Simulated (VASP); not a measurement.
# Li (Fm-3m) in VASP: notebook

Runs on Li. Level: r2SCAN. Tasks: single point.

Program: VASP 6.6.1. These are calculated values, not measurements. Logs are shortened: lines on timing, memory, paths and dates and some standing lists are left out, and cuts for length are marked.

## 1. The crystal as given

It takes space group Fm-3m (No. 225, cubic). The conventional cell has a = 4.404 Å, b = 4.404 Å, c = 4.404 Å, α = 90.00°, β = 90.00°, γ = 90.00°. Li (site symmetry m-3m) is surrounded by 12 Li at 3.11 Å.

This isn't the form of Li at room conditions, which is bcc.

## 2. Single point, r2SCAN

Contents of POSCAR:

```
Li
1.0
    0.0000000000      2.2020000000      2.2020000000
    2.2020000000      0.0000000000      2.2020000000
    2.2020000000      2.2020000000      0.0000000000
Li
1
Direct
    0.0000000000      0.0000000000      0.0000000000
```

Contents of INCAR.step1:

```
ALGO = Normal ; EDIFF = 1E-4
ENCUT = 520 ; GGA = PE
ISMEAR = 0 ; LASPH = T
LCHARG = F ; LREAL = F
LWAVE = T ; NBANDS = 8
NELM = 80 ; PREC = Accurate
SIGMA = 0.15
```

Contents of INCAR.step2:

```
ALGO = Normal ; EDIFF = 1E-6
ENCUT = 520 ; ISIF = 2
ISMEAR = 0 ; ISTART = 1
LASPH = T ; LCHARG = F
LMIXTAU = T ; LREAL = F
LWAVE = F ; METAGGA = R2SCAN
NBANDS = 8 ; NELM = 80
PREC = Accurate ; SIGMA = 0.15
```

Contents of KPOINTS:

```
k-points
0
Gamma
  18 18 18
```

Potentials or basis: VASP PAW PBE potentials, release 64 (Li_sv).

Run with:

```
$ cat potpaw_PBE.64/Li_sv/POTCAR > POTCAR
$ cp INCAR.step1 INCAR
$ mpirun -np 1 vasp_std > vasp.out
$ cp INCAR.step2 INCAR
$ mpirun -np 1 vasp_std > vasp.out
```

OUTCAR:

```text
EDIFF = 1E-6
   ENCUT = 520
   ISIF = 2
   ISMEAR = 0
   ISTART = 1
   LASPH = T
   LREAL = F
   METAGGA = R2SCAN
   NELM = 80
   PREC = Accurate

 ion  position               nearest neighbor table
   1  0.000  0.000  0.000-

  LATTYP: Found a face centered cubic cell.
 ALAT       =     4.4040000000

  Lattice vectors:

 A1 = (   0.0000000000,   2.2020000000,   2.2020000000)
 A2 = (   2.2020000000,   0.0000000000,   2.2020000000)
 A3 = (   2.2020000000,   2.2020000000,   0.0000000000)

Analysis of symmetry for initial positions (statically):
=====================================================================
 Subroutine PRICEL returns:
 Original cell was already a primitive cell.

 Routine SETGRP: Setting up the symmetry group for a
 face centered cubic supercell.

 Subroutine GETGRP returns: Found 48 space group operations
 (whereof 48 operations were pure point group operations)
 out of a pool of 48 trial point group operations.

The static configuration has the point symmetry O_h .

Analysis of symmetry for dynamics (positions and initial velocities):
=====================================================================
 Subroutine PRICEL returns:
 Original cell was already a primitive cell.

 Routine SETGRP: Setting up the symmetry group for a
 face centered cubic supercell.

 Subroutine GETGRP returns: Found 48 space group operations
 (whereof 48 operations were pure point group operations)
 out of a pool of 48 trial point group operations.

The dynamic configuration has the point symmetry O_h .

 Subroutine INISYM returns: Found 48 space group operations
 (whereof 48 operations are pure point group operations),
 and found     1 'primitive' translations

----------------------------------------------------------------------------------------

                                     Primitive cell

  volume of cell :      21.3541

  direct lattice vectors                    reciprocal lattice vectors
     0.000000000  2.202000000  2.202000000    -0.227066303  0.227066303  0.227066303
     2.202000000  0.000000000  2.202000000     0.227066303 -0.227066303  0.227066303
     2.202000000  2.202000000  0.000000000     0.227066303  0.227066303 -0.227066303

  length of vectors
     3.114098264  3.114098264  3.114098264     0.393290374  0.393290374  0.393290374

  position of ions in fractional coordinates (direct lattice)
     0.000000000  0.000000000  0.000000000

  ion indices of the primitive-cell ions
   primitive index   ion index
                 1           1

----------------------------------------------------------------------------------------

 KPOINTS: k-points

Automatic generation of k-mesh.
 Grid dimensions read from file:
 generate k-points for:   18   18   18

 Generating k-lattice:

  Cartesian coordinates                     Fractional coordinates (reciprocal lattice)
    -0.012614795  0.012614795  0.012614795     0.055555556  0.000000000  0.000000000
     0.012614795 -0.012614795  0.012614795     0.000000000  0.055555556  0.000000000
     0.012614795  0.012614795 -0.012614795     0.000000000  0.000000000  0.055555556

  Length of vectors
     0.021849465  0.021849465  0.021849465

  Shift w.r.t. Gamma in fractional coordinates (k-lattice)
     0.000000000  0.000000000  0.000000000

 Subroutine IBZKPT returns following result:
 ===========================================

 Found    195 irreducible k-points:

 Following reciprocal coordinates:
            Coordinates               Weight
  0.000000  0.000000  0.000000      1.000000
  0.055556  0.000000  0.000000      8.000000
  0.111111  0.000000  0.000000      8.000000
  0.166667  0.000000  0.000000      8.000000
  0.222222  0.000000  0.000000      8.000000
  0.277778  0.000000  0.000000      8.000000
[... 16 lines left out ...]
 -0.277778  0.055556  0.000000     24.000000
 -0.222222  0.055556  0.000000     24.000000
 [... further k-points ...]
   k-points           NKPTS =    195   k-points in BZ     NKDIM =    195   number of bands    NBANDS=      8
   number of dos      NEDOS =    301   number of ions     NIONS =      1
   total plane-waves  NPLWV =  13824
   dimension x,y,z NGX =    24 NGY =   24 NGZ =   24
   dimension x,y,z NGXF=    48 NGYF=   48 NGZF=   48
   ions per type =               1
   NGX,Y,Z   is equivalent  to a cutoff of  12.81, 12.81, 12.81 a.u.
   NGXF,Y,Z  is equivalent  to a cutoff of  25.62, 25.62, 25.62 a.u.
 SYSTEM =  unknown system
   PREC   = accura    normal or accurate (medium, high low for compatibility)
   ISTART =      1    job   : 0-new  1-cont  2-samecut
   ICHARG =      0    charge: 1-file 2-atom 10-const
   ISPIN  =      1    spin polarized calculation?
   LNONCOLLINEAR =      F non collinear calculations
   LSORBIT =      F    spin-orbit coupling
   LASPH  =      T    aspherical Exc in radial PAW
   ENCUT  =  520.0 eV  38.22 Ry    6.18 a.u.   5.79  5.79  5.79*2*pi/ulx,y,z
   NELM   =     80;   NELMIN=  2; NELMDL=  0     # of ELM steps
   EDIFF  = 0.1E-05   stopping-criterion for ELM
   LREAL  =      F    real-space projection
   EDIFFG = 0.1E-04   stopping-criterion for IOM
   NSW    =      0    number of steps for IOM
   IBRION =     -1    ionic relax: 0-MD 1-quasi-New 2-CG
   NFREE  =      0    steps in history (QN), initial steepest desc. (CG)
   ISIF   =      2    stress and relaxation
   ISYM   =      2    0-nonsym 1-usesym 2-fastsym
   POTIM  = 0.5000    time-step for ionic-motion
   TEBEG  =    0.0;   TEEND  =   0.0 temperature during run
   PSTRESS=    0.0 pullay stress
   NELECT =       3.0000    total number of electrons
   NUPDOWN=      -1.0000    fix difference up-down
   EMIN   =  10.00;   EMAX   =-10.00  energy-range for DOS
   EFERMI =   0.00;   METHOD = LEGACY
   ISMEAR =     0;   SIGMA  =   0.15  broadening in eV -4-tet -1-fermi 0-gaus
   EFERMI_NEDOS =   21; number of points for ismear=-14 and -15
   IALGO  =     38    algorithm
   IMIX   =      4    mixing-type and parameters
     AMIX     =   0.40;   BMIX     =  1.00
     AMIX_MAG =   1.60;   BMIX_MAG =  1.00
  volume/ion in A,a.u.               =      21.35       144.10
  Fermi-wavevector in a.u.,A,eV,Ry     =   0.851049  1.608250  9.854489  0.724285
  Thomas-Fermi vector in A             =   1.967122
   LORBIT       =      0    0 simple, 1 ext, 2 COOP (PROOUT), +10 PAW based schemes
   METAGGA = R2SCAN    functional components
   LHFCALC =     F    Hartree Fock is set to
   AEXX    =    0.0000 exact exchange contribution
   IVDW    =     0    specifies the selected vdW correction
   LEPSILON=     F    determine dielectric tensor
   LRPA    =     F    only Hartree local field effects (RPA)
 non-spin polarized calculation
 Gauss-broadening in eV      SIGMA  =   0.15
  energy-cutoff  :      520.00
  volume of cell :       21.35
 maximum number of plane-waves:       589
   NGX = 11   NGY = 11   NGZ = 11

 number of electron       3.0000005 magnetization

 Free energy of the ion-electron system (eV)
  ---------------------------------------------------
  ext. energy  EPLUGINS =         0.00000000
  ---------------------------------------------------
  free energy    TOTEN  =        -2.38744326 eV

  energy without entropy =       -2.38316807  energy(sigma->0) =       -2.38530567

 E-fermi :   0.5224     XC(G=0):  -7.3113

 val. band max:        0.5125842342   @ k =   0.5000   0.0000   0.0000
 cond. band min:       0.5375742355   @ k =   0.5000   0.0556   0.0000
 fundamental gap:      0.0249900012
 Fermi energy:         0.5224134352

 k-point     1 :       0.0000    0.0000    0.0000
  band No.  band energies     occupation
      1     -47.7215      2.00000
      2      -3.2625      2.00000
      3      15.9642      0.00000
      4      15.9642      0.00000
      5      15.9661      0.00000
      6      19.2405      0.00000
      7      19.2405      0.00000
      8      19.2407      0.00000

 k-point     2 :       0.0556    0.0000    0.0000
  band No.  band energies     occupation
      1     -47.7210      2.00000
      2      -3.2038      2.00000
      3      15.1740      0.00000
      4      15.7955      0.00000
      5      15.7971      0.00000
      6      18.7803      0.00000
      7      19.5183      0.00000
      8      19.5187      0.00000

 k-point     3 :       0.1111    0.0000    0.0000
  band No.  band energies     occupation
      1     -47.7198      2.00000
      2      -3.0283      2.00000
      3      13.4746      0.00000
      4      15.4188      0.00000
      5      15.4203      0.00000
      6      18.7188      0.00000
      7      20.1662      0.00000
      8      20.1668      0.00000

 k-point     4 :       0.1667    0.0000    0.0000
  band No.  band energies     occupation
      1     -47.7177      2.00000
      2      -2.7354      2.00000
      3      11.5944      0.00000
      4      15.0141      0.00000
      5      15.0155      0.00000
      6      18.9130      0.00000
      7      20.6632      0.00000
      8      20.6639      0.00000

 k-point     5 :       0.2222    0.0000    0.0000
  band No.  band energies     occupation
      1     -47.7152      2.00000
      2      -2.3264      2.00000
      3       9.7576      0.00000
      4      14.6650      0.00000
      5      14.6664      0.00000
      6      19.1313      0.00000
      7      20.2589      0.00000
      8      20.2594      0.00000
[... 177 lines left out ...]
 k-point    22 :      -0.3333    0.0556    0.0000
  band No.  band energies     occupation
      1     -47.7091      2.00000
      2      -0.8993      2.00000
      3       6.0062      0.00000
      4      13.2276      0.00000
      5      14.5937      0.00000
      6      17.7013      0.00000
      7      18.1665      0.00000
      8      20.4967      0.00000

 k-point    23 :      -0.2778    0.0556    0.0000
  band No.  band energies     occupation
      1     -47.7114      2.00000
      2      -1.5537      2.00000
      3       7.5189      0.00000
      4      13.2872      0.00000
      5      14.9373      0.00000
      6      18.3325      0.00000
      7      18.6896      0.00000
      8      20.5254      0.00000

 k-point    24 :      -0.2222    0.0556    0.0000
  band No.  band energies     occupation
      1     -47.7140      2.00000
      2      -2.1117      2.00000
      3       9.1893      0.00000
      4      13.4695      0.00000
      5      15.2879      0.00000
      6      18.8795      0.00000
      7      19.4072      0.00000
      8      20.3758      0.00000

 [... further k-points ...]
[... 5 lines left out ...]
  --------------------------------------------------------------------------------------
  -------------------------------------------------------------------------------------
  Total       -0.0686378     -0.0686378     -0.0686378      0.0000000      0.0000000     -0.0000000
  in kB       -5.1498193     -5.1498193     -5.1498193      0.0000000      0.0000000     -0.0000000
  external PRESSURE =      -5.1498193 kB  Pullay stress =       0.0000000 kB

 VOLUME and BASIS-vectors are now :
 -----------------------------------------------------------------------------
  energy-cutoff  :      520.00
  volume of cell :       21.35
      direct lattice vectors                 reciprocal lattice vectors
     0.000000000  2.202000000  2.202000000    -0.227066303  0.227066303  0.227066303
     2.202000000  0.000000000  2.202000000     0.227066303 -0.227066303  0.227066303
     2.202000000  2.202000000  0.000000000     0.227066303  0.227066303 -0.227066303

 POSITION                                       TOTAL-FORCE (eV/Angst)
 -----------------------------------------------------------------------------------
      0.00000      0.00000      0.00000        -0.000000     -0.000000     -0.000000
 -----------------------------------------------------------------------------------
    total drift:                                0.000000      0.000000     -0.000000

  FREE ENERGIE OF THE ION-ELECTRON SYSTEM (eV)
  ---------------------------------------------------
  free  energy   TOTEN  =        -2.3874432638 eV

  energy  without entropy=       -2.3831680717  energy(sigma->0) =       -2.38530567
```

It took 66 s on 1 thread of Intel Xeon Platinum 8559C (Emerald Rapids), shared host; peak memory 0.15 GiB.

Results:

- Free energy: -2.3874 eV
- Band gap on the k mesh: none (metal or under the smearing width)

Caveat: the cutoff is under 1.25 times the usual one of these potentials, so pressure, stress and relaxed cells hold a basis-set (Pulay) error; the PAW data sets were made with another functional, which shifts forces and pressure a little.

## 3. Single point, r2SCAN

POSCAR is that of step 2.

Contents of INCAR.step1:

```
SYSTEM = Li
PREC = Accurate ; ENCUT = 520
ISMEAR = 0 ; SIGMA = 0.15
LREAL = .False. ; LASPH = .True.
NELM = 60 ; NBANDS = 8
GGA = PE ; ALGO = Normal
EDIFF = 1E-4 ; LWAVE = .True.
LCHARG = .False.
```

Contents of INCAR.step2:

```
SYSTEM = Li
PREC = Accurate ; ENCUT = 520
EDIFF = 1E-6 ; ISMEAR = 0
SIGMA = 0.15 ; LREAL = .False.
LASPH = .True. ; NELM = 60
ALGO = Normal ; ISIF = 2
LWAVE = .False. ; LCHARG = .False.
METAGGA = R2SCAN ; LMIXTAU = .True.
NBANDS = 8 ; ISTART = 1
```

Contents of KPOINTS:

```
Automatic mesh
0
Gamma
  20 20 20
  0 0 0
```

Potentials or basis: VASP PAW PBE potentials, release 64 (Li_sv).

Run with:

```
$ cat potpaw_PBE.64/Li_sv/POTCAR > POTCAR
$ cp INCAR.step1 INCAR
$ mpirun -np 1 vasp_std > vasp.out
$ cp INCAR.step2 INCAR
$ mpirun -np 1 vasp_std > vasp.out
```

It took 87 s on 1 thread of Intel Xeon Platinum 8559C (Emerald Rapids), shared host; peak memory 0.16 GiB.

Results (log left out):

| Property | Result |
| --- | --- |
| Free energy | -2.3867 eV |
| Band gap on the k mesh | none (metal or under the smearing width) |

Levels at points of the mesh, in eV from the Fermi level:
| k point | band 1 | band 2 | band 3 | band 4 | band 5 | band 6 |
| --- | --- | --- | --- | --- | --- | --- |
| (0.00, 0.00, 0.00) | -48.24 | -3.78 | 15.44 | 15.44 | 15.44 | 18.72 |
| (0.50, 0.00, 0.00) | -48.23 | -0.01 | 3.01 | 13.55 | 13.56 | 17.03 |
| (0.50, 0.50, 0.00) | -48.22 | 1.62 | 4.84 | 8.97 | 8.97 | 10.88 |

Caveat: the cutoff is under 1.25 times the usual one of these potentials, so pressure, stress and relaxed cells hold a basis-set (Pulay) error; the PAW data sets were made with another functional, which shifts forces and pressure a little.
